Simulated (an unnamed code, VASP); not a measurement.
# C (Diamond) in two plane-wave programs

Wanted: the spread between two codes on one cell, functional and k mesh. The structure shown is the end of the unnamed-code relaxation below. Other levels of theory on this material are compared in a session of their own.

Method: plane waves, with VASP 6.6.1 beside it; PBE, in the unnamed code.

## Step 1: The structure

Symmetry: R-3m, No. 166, trigonal system. The conventional cell has a = 2.576 Å, b = 2.576 Å, c = 6.174 Å, α = 90.00°, β = 90.00°, γ = 120.00°. Nearest to C lie 4 C at 1.54 to 1.57 Å.

## Step 2: unnamed code: relaxation, PBE

The unnamed code runs on its PAW soft_1 files.

This run makes the geometry at which the two programs are then compared.

File input.yaml:

```yaml
crystal:
  lattice:
    - [-0.0250202135, 1.7965106474, 1.7965106474]
    - [1.7965106474, -0.0250202135, 1.7965106474]
    - [1.7965106474, 1.7965106474, -0.0250202135]
  atoms:
    - { symbol: C, position: [0.499937298, 0.499937298, 0.499937298] }
    - { symbol: C, position: [0.750062702, 0.750062702, 0.750062702] }
  conventional_axes: [[-1, 1, 0], [0, -1, 1], [1, 1, 1]]
kpoints:
  mp_grid: { grid: [12, 12, 12] }
hamiltonian:
  xc: pbe
  pseudopotentials: { kind: paw, paw: { folder: soft_1 } }
scf:
  occupations: { method: fixed }
output:
  forces: true
  stress: true
  eigenvalues: true
relax:
  adjacent_minimum: "off"
  f_tol: 0.001
  max_steps: 60
  cell: { stress_tol: 0.01, fix: [a, b, gamma] }
```

Command:

```console
> dft run input.yaml --threads 4 --pin off --max-ram 10240MiB --backend cpu --events-out ev --progress --plain --runs-dir out
```

Numbers of over 12 decimals in the logs are rounded to 6 here.

Log:

```text
Engine: dft, aarch64-unknown-linux-gnu
Pseudopotentials: kind: paw
Pseudopotential: C, paw, valence charge 4, recommended cutoff 420 eV (normal), soft_1/C.paw
Functional definition: PBE
  parameter kappa = 0.804
  parameter beta = 0.066725
  exchange = pbe_x(kappa = kappa, mu = beta*pi^2/3)
  correlation = pbe_c(beta = beta)
Crystal: 2 atoms, lattice volume = 11.839 Å³
Basis set: ecut = 420 eV, 253 PW (Γ), exchange–correlation on 36×36×36 points (8 copies of the dense FFT grid, shifted against one another)
Bands: 8, of which v1, the nominal top of the filled ones, is band 4 counted from 1 (3 counted from 0)
Symmetry: 12 space group operations
Space group: R-3m (ITA 166), of the structure as read, at distance tolerance 2.3e-5 Å
k-points: 189 of 1728
Non-local potential: C, projectors of the file, l = 0: 2, l = 1: 2, l = 2: 1
PAW form: soft (Blöchl's): semilocal exchange-correlation on the pseudo side does not see the compensation charge
PAW one-centre angular grid: C, 110 points (default); XC on 64 Gauss nodes
Initial density: superposition of atomic densities (chi_scale 0.1, normalization cell)
Initial wavefunctions: pseudopotential atomic-orbital guess
Functional: x = pbe(κ = 0.804, μ = 0.219515), c = pbe(β = 0.066725)
SCF iter   1: F=—  HF=-502.068349 eV  |F-HF|=—  |Δ(HF+E_count)|=         —  Δρ=1.29e-1  dr2=1.40e0  ethr=3.10e-3  ⟨swp⟩=3.9  Hψ=8649  notcnv=0  defer=320
preconditioner: auto → none  [insulator: Δε(μ)=4.618 eV  Ē_g=18.983 eV  n_scr=0 (ndim 8)  ℏωp=30.5 eV  f_vac=0.000  ε∞_Penn≈3.6]
SCF iter   2: F=—  HF=-501.626093 eV  |F-HF|=—  |Δ(HF+E_count)|=   4.42e-1  Δρ=5.24e-2  dr2=2.00e-1  ethr=3.10e-3  ⟨swp⟩=2.9  Hψ=4124  notcnv=0  defer=295
SCF iter   3: F=—  HF=-501.580968 eV  |F-HF|=—  |Δ(HF+E_count)|=   4.51e-2  Δρ=5.72e-3  dr2=1.27e-3  ethr=2.51e-3  ⟨swp⟩=3.0  Hψ=2689  notcnv=0  defer=335
SCF iter   4: F=—  HF=-501.581432 eV  |F-HF|=—  |Δ(HF+E_count)|=   4.64e-4  Δρ=2.42e-4  dr2=2.78e-6  ethr=1.59e-5  ⟨swp⟩=2.9  Hψ=2318  notcnv=0  defer=374
SCF iter   5: F=—  HF=-501.581434 eV  |F-HF|=—  |Δ(HF+E_count)|=   2.72e-6  Δρ=3.60e-5  dr2=3.79e-8  ethr=1.25e-9  ⟨swp⟩=6.9  Hψ=8272  notcnv=0
SCF iter   6: F=-501.581434 eV  HF=-501.581434 eV  |F-HF|=3.44e-10  |Δ(HF+E_count)|=   8.38e-8  Δρ=3.84e-6  dr2=8.55e-10  ethr=4.74e-10  ⟨swp⟩=2.5  Hψ=6141  notcnv=0
SCF 1 converged in 6 iterations: F = -501.581434 eV  dr2 = 8.55e-10
  greatest PAW one-centre occupation: 0.640 electrons in one spin orbital (limit 2), on the C atom at site 1 (counted from 0), in its partial waves of l = 0
relax step   1: F+E_penalty+E_count = -501.58143450 eV  Δ(F+E_penalty+E_count) = +0.000e0 eV  max|allowed force component| = 7.535e-3 eV/Å  Δτ_max = 0.0000 Å  P = -15.321 GPa  Ω = 11.839 Å³  fix = [a, b, gamma]  reactions: a -22.452, b -22.452 GPa  (6 SCF iters, dr2 threshold 1.00e-7 eV, accepted)
[... from here on, the SCF cycles and remarks between the steps are left out ...]
relax step   2: F+E_penalty+E_count = -501.58151465 eV  Δ(F+E_penalty+E_count) = -8.015e-5 eV  max|allowed force component| = 7.573e-3 eV/Å  Δτ_max = 0.0004 Å  P = -14.945 GPa  Ω = 11.827 Å³  energy of the carried Pulay correction = +4.224e-5 eV  fix = [a, b, gamma]  reactions: a -22.413, b -22.413 GPa  (3 SCF iters, dr2 threshold 2.00e-7 eV, accepted)
relax step   3: F+E_penalty+E_count = -501.58151326 eV  Δ(F+E_penalty+E_count) = +1.388e-6 eV  max|allowed force component| = 3.708e-3 eV/Å  Δτ_max = 0.0001 Å  P = -14.971 GPa  Ω = 11.828 Å³  energy of the carried Pulay correction = +3.918e-5 eV  fix = [a, b, gamma]  reactions: a -22.418, b -22.418 GPa  (3 SCF iters, dr2 threshold 3.58e-9 eV, accepted)
relax step   4: F+E_penalty+E_count = -501.58151608 eV  Δ(F+E_penalty+E_count) = -2.823e-6 eV  max|allowed force component| = 7.167e-5 eV/Å  Δτ_max = 0.0001 Å  P = -14.948 GPa  Ω = 11.827 Å³  energy of the carried Pulay correction = +4.129e-5 eV  fix = [a, b, gamma]  reactions: a -22.417, b -22.417 GPa  (3 SCF iters, dr2 threshold 1.48e-8 eV, accepted)
relax step   5: F+E_penalty+E_count = -501.58151652 eV  Δ(F+E_penalty+E_count) = -4.442e-7 eV  max|allowed force component| = 5.789e-6 eV/Å  Δτ_max = 0.0000 Å  P = -14.944 GPa  Ω = 11.827 Å³  energy of the carried Pulay correction = +4.173e-5 eV  fix = [a, b, gamma]  reactions: a -22.417, b -22.417 GPa  (2 SCF iters, dr2 threshold 3.18e-10 eV, accepted)
relax step   6: F+E_penalty+E_count = -501.58147751 eV  Δ(F+E_penalty+E_count) = +3.901e-5 eV  max|allowed force component| = 2.287e-5 eV/Å  Δτ_max = 0.0000 Å  P = -14.951 GPa  Ω = 11.827 Å³  fix = [a, b, gamma]  reactions: a -22.417, b -22.417 GPa  stress off target by 1.84e-2 GPa on what of the cell is left free  SCF on the basis re-selected at this cell (its energy is not comparable with the rows above)  (3 SCF iters)
relax step   7: F+E_penalty+E_count = -501.58147822 eV  Δ(F+E_penalty+E_count) = -7.049e-7 eV  max|allowed force component| = 4.458e-6 eV/Å  Δτ_max = 0.0000 Å  P = -14.944 GPa  Ω = 11.827 Å³  energy of the carried Pulay correction = +6.939e-7 eV  fix = [a, b, gamma]  reactions: a -22.416, b -22.416 GPa  (2 SCF iters, dr2 threshold 8.50e-10 eV, accepted)
relax step   8: F+E_penalty+E_count = -501.58147694 eV  Δ(F+E_penalty+E_count) = +1.280e-6 eV  max|allowed force component| = 6.459e-6 eV/Å  Δτ_max = 0.0000 Å  P = -14.944 GPa  Ω = 11.827 Å³  fix = [a, b, gamma]  reactions: a -22.416, b -22.416 GPa  stress off target by 3.26e-4 GPa on what of the cell is left free  SCF on the basis re-selected at this cell (its energy is not comparable with the rows above)  (3 SCF iters)
basis re-selected at this cell: Δ(F+E_penalty+E_count) = +1.280e-6 eV, ΔP = +0.000 GPa vs the last step (what re-selecting the basis moved, of the pressure what is left beyond the Pulay correction that the steps carried, after the strain that the cell walked since its last selection, with what the two solves' SCF thresholds leave and, on support functions, any second-order correction that the steps lacked; it is no m [...]
SCF converged after 3 iterations
Free energy (F): -501.581477 eV
Harris-Foulkes:  -501.581477 eV  (|F-HF|=4.55e-13)
Internal energy: -501.581477 eV  (E = F + TS)
E sigma→0 (E₀):  -501.581477 eV
Fermi energy:    12.610503 eV
--- Per-component energies (eV) ---
  E_band       = 31.014856
  E_kinetic    = 176.985589
  E_local      = -113.696249  (includes V_loc(G=0)·N_el)
  E_nonlocal   = 45.539385
  E_hartree    = 27.086999
  E_xc         = -94.710089
  E_vxc        = -116.913867  (∫ρ·V_xc dr)
  E_paw        = -199.667599  (= ΣΔE_a)
  E_vpaw       = -15.074038  (= ΣTr[D̂ρ^β])
  E_aug_tail   = 0.000040  (compensation charges beyond the density's cutoff)
  E_ewald      = -343.119553
  E_smearing   = -0.000000  (= −TS)
  E_closure    = -0.000000  (closes the sum)
  Σ components = -501.581477   (vs F -501.581477, Δ=0.00e0)
--- Forces (eV/Å), atoms counted from 1 ---
  atom   1  C     -0.00000646    -0.00000646    -0.00000646
  atom   2  C      0.00000646     0.00000646     0.00000646
  max |Σ_I F_I| component: 3.70e-17 eV/Å
--- Stress (GPa, compression-positive) ---
      -14.944333       7.472003       7.472003
        7.472003     -14.944333       7.472003
        7.472003       7.472003     -14.944333
  P = ⅓ Tr σ = -14.9443 GPa (-149.443 kbar)
--- Band table (eV; the first three rows and the last of 189) ---
  k-point 0: bands = ["-8.3317", "12.5963", "12.5963", "12.6105", "17.8795", "17.8795", "18.4515", "24.9675"]
  k-point 1: bands = ["-8.1468", "11.3756", "12.2976", "12.3141", "18.2780", "18.5355", "18.9134", "25.1509"]
  k-point 2: bands = ["-7.5945", "8.8899", "11.6468", "11.6589", "19.1533", "19.4710", "19.9077", "25.6964"]
  k-point 188: bands = ["-2.4836", "-0.3456", "9.7142", "9.7142", "20.3939", "20.7715", "20.7715", "27.8453"]
--- Relaxed structure (6 steps of the walk, 6 accepted, 2 SCFs on fresh bases) ---
  F+E_penalty+E_count = -501.58147694 eV   max|allowed force component| = 6.459e-6 eV/Å   (the final SCF, on the basis selected at the relaxed cell)
  cell:  # Å, volume = 11.8271 Å³
    - [-0.026170, 1.795361, 1.795361]
    - [1.795361, -0.026170, 1.795361]
    - [1.795361, 1.795361, -0.026170]
  atoms:
    - { symbol: C, position: [0.499899, 0.499899, 0.499899] }
    - { symbol: C, position: [0.750101, 0.750101, 0.750101] }
```

Wall time 2.6 s (4 threads of Arm Neoverse V2, shared host); peak memory 0.28 GiB.

The column dr2 measures how far the density is from self-consistency, as an energy; F and HF (Harris–Foulkes) agree once it is small.

## Step 3: VASP: single point, PBE

The same cell, functional and mesh now go to VASP, with its own data sets.

Lines of VASP's logs that name or quote its potential files are left out.

File INCAR:

```
SYSTEM = C
PREC = Accurate
ENCUT = 600
EDIFF = 1E-06
NELM = 120
ISMEAR = 0
SIGMA = 0.01
LREAL = .FALSE.
ALGO = Normal
GGA = PE
NBANDS = 10
LORBIT = 11
LWAVE = .FALSE.
LCHARG = .FALSE.
ISIF = 2
LASPH = .TRUE.
GGA_COMPAT = .FALSE.
EFERMI = MIDGAP
KPAR = 2
```

File POSCAR:

```
C
1.0
   -0.0261702144      1.7953606465      1.7953606465
    1.7953606465     -0.0261702144      1.7953606465
    1.7953606465      1.7953606465     -0.0261702144
C
2
Direct
    0.4998985548      0.4998985548      0.4998985548
    0.7501014452      0.7501014452      0.7501014452
```

File KPOINTS:

```
Automatic mesh
0
Gamma
12 12 12
0 0 0
```

The projector-augmented-wave data sets are C (PBE family, release 64).

Command:

```console
> mpirun -np 2 vasp_std
```

Log:

```text
[banner, memory and clock lines left out]
running    2 mpi-ranks, on    1 nodes
 distrk:  each k-point on    1 cores,    2 groups
 distr:  one band on    1 cores,    1 groups

 POSCAR found type information on POSCAR C
 POSCAR found :  1 types and       2 ions
 LDA part: xc-table for (Slater+PW92), standard interpolation
 POSCAR, INCAR and KPOINTS ok, starting setup
 FFT: planning ... GRIDC
 FFT: planning ... GRID_SOFT
 FFT: planning ... GRID
 WAVECAR not read
 entering main loop
       N       E                     dE             d eps       ncg     rms          rms(c)
DAV:   1     0.312629058411E+01    0.31263E+01   -0.52148E+03  3878   0.857E+02
DAV:   2    -0.182959028817E+02   -0.21422E+02   -0.20688E+02  5136   0.135E+02
DAV:   3    -0.187191952303E+02   -0.42329E+00   -0.42198E+00  4520   0.156E+01
DAV:   4    -0.187201805413E+02   -0.98531E-03   -0.98524E-03  4168   0.831E-01
DAV:   5    -0.187201818340E+02   -0.12926E-05   -0.12926E-05  4296   0.304E-02    0.524E+00
DAV:   6    -0.182988390995E+02    0.42134E+00   -0.23590E-01  3958   0.361E+00    0.312E+00
DAV:   7    -0.181569860292E+02    0.14185E+00   -0.28912E-01  4148   0.406E+00    0.687E-01
DAV:   8    -0.181586248808E+02   -0.16389E-02   -0.72489E-03  3978   0.683E-01    0.417E-02
DAV:   9    -0.181586625228E+02   -0.37642E-04   -0.64036E-05  4712   0.689E-02    0.229E-02
DAV:  10    -0.181586829597E+02   -0.20437E-04   -0.16282E-05  3992   0.382E-02    0.469E-03
DAV:  11    -0.181586830197E+02   -0.60036E-07   -0.35760E-07  3898   0.590E-03
   1 F= -.18158683E+02 E0= -.18158683E+02  d E =0.000000E+00
```

Parts of OUTCAR (step 3):

```text
ion  position               nearest neighbor table
   1  0.500  0.500  0.500-   2 1.54   2 1.57   2 1.57   2 1.57
   2  0.750  0.750  0.750-   1 1.54   1 1.57   1 1.57   1 1.57

  LATTYP: Found a trigonal (rhomboedric) cell.
 ALAT       =     2.5391582428
 COS(alpha) =     0.4853718570

 Subroutine GETGRP returns: Found 12 space group operations
 (whereof  6 operations were pure point group operations)

The static configuration has the point symmetry C_3v.
 The point group associated with its full space group is D_3d.

 Found    189 irreducible k-points:

   k-points           NKPTS =    189   k-points in BZ     NKDIM =    189   number of bands    NBANDS=     10

   dimension x,y,z NGX =    20 NGY =   20 NGZ =   20
   dimension x,y,z NGXF=    40 NGYF=   40 NGZF=   40

   ENCUT  =  600.0 eV  44.10 Ry    6.64 a.u.   5.07  5.07  5.07*2*pi/ulx,y,z

   NELECT =       8.0000    total number of electrons

 k-points in reciprocal lattice and weights: Automatic mesh
   0.00000000  0.00000000  0.00000000       0.001
   0.08333333  0.00000000  0.00000000       0.003
   0.16666667  0.00000000  0.00000000       0.003
   0.25000000 -0.00000000 -0.00000000       0.003
   0.33333333  0.00000000  0.00000000       0.003
   0.41666667  0.00000000  0.00000000       0.003
   0.50000000 -0.00000000 -0.00000000       0.002
   0.08333333  0.08333333 -0.00000000       0.003
   0.16666667  0.08333333 -0.00000000       0.007
[...]
-0.41666667  0.50000000  0.41666667       0.003
   0.50000000  0.50000000  0.50000000       0.001

 average (electrostatic) potential at core
       1 -45.9869       2 -45.9869

 E-fermi :  11.1607

 k-point     1 :       0.0000    0.0000    0.0000
  band No.  band energies     occupation
      1     -11.7919      2.00000
      2       9.1277      2.00000
      3       9.1277      2.00000
      4       9.1409      2.00000
      5      14.4073      0.00000
      6      14.4073      0.00000
      7      14.9799      0.00000
      8      21.5701      0.00000
      9      27.9153      0.00000
    ...

 k-point     2 :       0.0833    0.0000    0.0000
  band No.  band energies     occupation
      1     -11.6069      2.00000
      2       7.9059      2.00000
      3       8.8288      2.00000
      4       8.8447      2.00000
      5      14.8064      0.00000
      6      15.0651      0.00000
      7      15.4422      0.00000
      8      21.7516      0.00000
      9      28.2201      0.00000
    ...

 k-point     3 :       0.1667    0.0000    0.0000
  band No.  band energies     occupation
      1     -11.0550      2.00000
      2       5.4209      2.00000
      3       8.1789      2.00000
      4       8.1906      2.00000
      5      15.6824      0.00000
      6      16.0032      0.00000
      7      16.4401      0.00000
      8      22.2897      0.00000
      9      28.8691      0.00000
    ...

  Total       -1.1111153     -1.1111153     -1.1111153      0.5549768      0.5549768      0.5549768
  in kB     -150.5191607   -150.5191607   -150.5191607     75.1808921     75.1808921     75.1808921
  external PRESSURE =    -150.5191607 kB  Pullay stress =       0.0000000 kB

  energy-cutoff  :      600.00
  volume of cell :       11.83
      direct lattice vectors                 reciprocal lattice vectors
    -0.026170214  1.795360647  1.795360647    -0.272479106  0.276509671  0.276509671
     1.795360647 -0.026170214  1.795360647     0.276509671 -0.272479106  0.276509671
     1.795360647  1.795360647 -0.026170214     0.276509671  0.276509671 -0.272479106

 POSITION                                       TOTAL-FORCE (eV/Angst)
 -----------------------------------------------------------------------------------
      1.78191      1.78191      1.78191        -0.003905     -0.003905     -0.003905
      2.67377      2.67377      2.67377         0.003905      0.003905      0.003905
 -----------------------------------------------------------------------------------
    total drift:                               -0.000000      0.000000     -0.000000

  FREE ENERGIE OF THE ION-ELECTRON SYSTEM (eV)
  ---------------------------------------------------
  free  energy   TOTEN  =       -18.1586830197 eV

  energy  without entropy=      -18.1586830197  energy(sigma->0) =      -18.15868302

 total charge
# of ion       s       p       d       tot
------------------------------------------
    1        0.821   1.706   0.000   2.527
    2        0.821   1.706   0.000   2.527
--------------------------------------------------
tot          1.642   3.411   0.000   5.054

[... 3 further parts left out ...]
```

The run ends at a pressure of -15.05 GPa, with forces up to 0.0068 eV/Å.

## Step 4: Differences

Known differences besides the potentials themselves: fixed occupations in the unnamed code, narrow Gaussian smearing in VASP; the cutoff is 420 eV in the unnamed code and 600 eV in VASP; the unnamed code's pressure holds a Pulay correction, VASP's none. Total energies have different zeros and are not compared.

Compared:

```csv
quantity,unnamed code,VASP,difference
pressure (GPa),-14.94,-15.05,+0.11
gap on the k mesh (eV),4.047,4.040,+0.007
```

The largest component of a force difference here is 4 meV/Å. A gap on the mesh is an upper bound, since the band edges may lie between its points.

## Step 5: Summary of results

```json
{
  "difference in gap on the k mesh (single point, PBE)": "0.0071 eV"
}
```

**Reading.** The difference in gap on the k mesh is 0.0071 eV (single point, PBE), within the 0.08 eV picked in this series as the mark of a large difference. 5 further pairs of this series are not shown here. How closely two codes agree says nothing of how well the functional describes the real material.

[Lines on the potential files, build, host, timing and source positions are cut from VASP's logs without a mark.]

[Logs are printed without paths, hosts, clocks, repeated set-up lines and the standing remarks that a program may print on its own settings, such as how far it seeks lower states.]

[Hosts, paths, dates, database ids (printed as entryN), source tags and the programs' standing remarks are cut or masked in the printed files.]

[VASP runs that did not converge can be left out without a line of their own.]
